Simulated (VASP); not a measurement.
**CeZn2Ni: single point with PBE**

CeZn2Ni:

```
Ce Zn Ni
1.0
     3.86439    0.00000    0.00000
     0.00000    3.86439    0.00000
     0.00000    0.00000    4.91927
Ce Zn Ni
1 2 1
Direct
  0.99606 0.00343 0.00581
  0.99789 0.51034 0.49860
  0.49852 0.00635 0.50312
  0.51045 0.51050 0.00379
```

The cell comes from a database or a generator and needn't be the stable form of this composition.

The cell isn't the ideal one: atoms moved at random, drawn with an rms of 0.05 Å.

```
Program             : VASP 6.6.1
Task                : single point
Functional          : PBE
Potentials or basis : VASP PAW PBE potentials, release 64 (Ce, Zn, Ni)
Cutoff              : 520 eV
k mesh              : 7 × 7 × 6
Occupations         : fermi-dirac, width 0.05 eV
Spin                : collinear spin, ferromagnetic start
Starting moments    : [1.0, 0.0, 0.0, 1.0] μB
```

| Quantity | Value |
| --- | --- |
| Pressure | 0.6 GPa |
| Largest force | 0.290 eV/Å |
| Band gap on the k mesh | none (metal or under the smearing width) |
| Net moment | 0.00 μB per cell |
| Valence electrons inside the program's atomic spheres | Ce 9.77; Zn 10.75, 10.74; Ni 9.19 |

Forces on the atoms (eV/Å):
```
Ce   0.186  0.129 -0.182
Zn  -0.022 -0.078  0.111
Zn  -0.021  0.023  0.052
Ni  -0.144 -0.074  0.019
```

Levels at points of the mesh, in eV from the Fermi level:
Spin up:
```tsv
k point	band 19	band 20	band 21	band 22	band 23	band 24	band 25	band 26	band 27	band 28
(0.00, 0.00, 0.00)	-1.80	-1.80	-0.65	-0.48	0.16	0.24	0.24	0.28	0.29	0.45
(0.00, 0.00, 0.50)	-2.11	-2.10	-1.92	0.06	0.24	0.30	0.30	0.45	0.49	0.49
```
Spin down:
| k point | band 20 | band 21 | band 22 | band 23 | band 24 | band 25 | band 26 | band 27 |
| --- | --- | --- | --- | --- | --- | --- | --- | --- |
| (0.00, 0.00, 0.00) | -1.80 | -0.65 | -0.48 | 0.16 | 0.24 | 0.24 | 0.28 | 0.29 |
| (0.00, 0.00, 0.50) | -2.10 | -1.92 | 0.06 | 0.24 | 0.30 | 0.30 | 0.46 | 0.49 |

Wall time 24 min on 1 thread of Intel(R) Xeon(R) 6975P-C (Granite Rapids), on a shared host, peak memory 0.71 GiB.

Caveat: the magnetic or orbital state may not be the lowest; spin-orbit coupling is left out, which moves the levels of the heavy elements; without U or exact exchange the f levels are misplaced, which can close gaps and shift moments and volumes. The state reached can hang on the start; a lower one may exist.
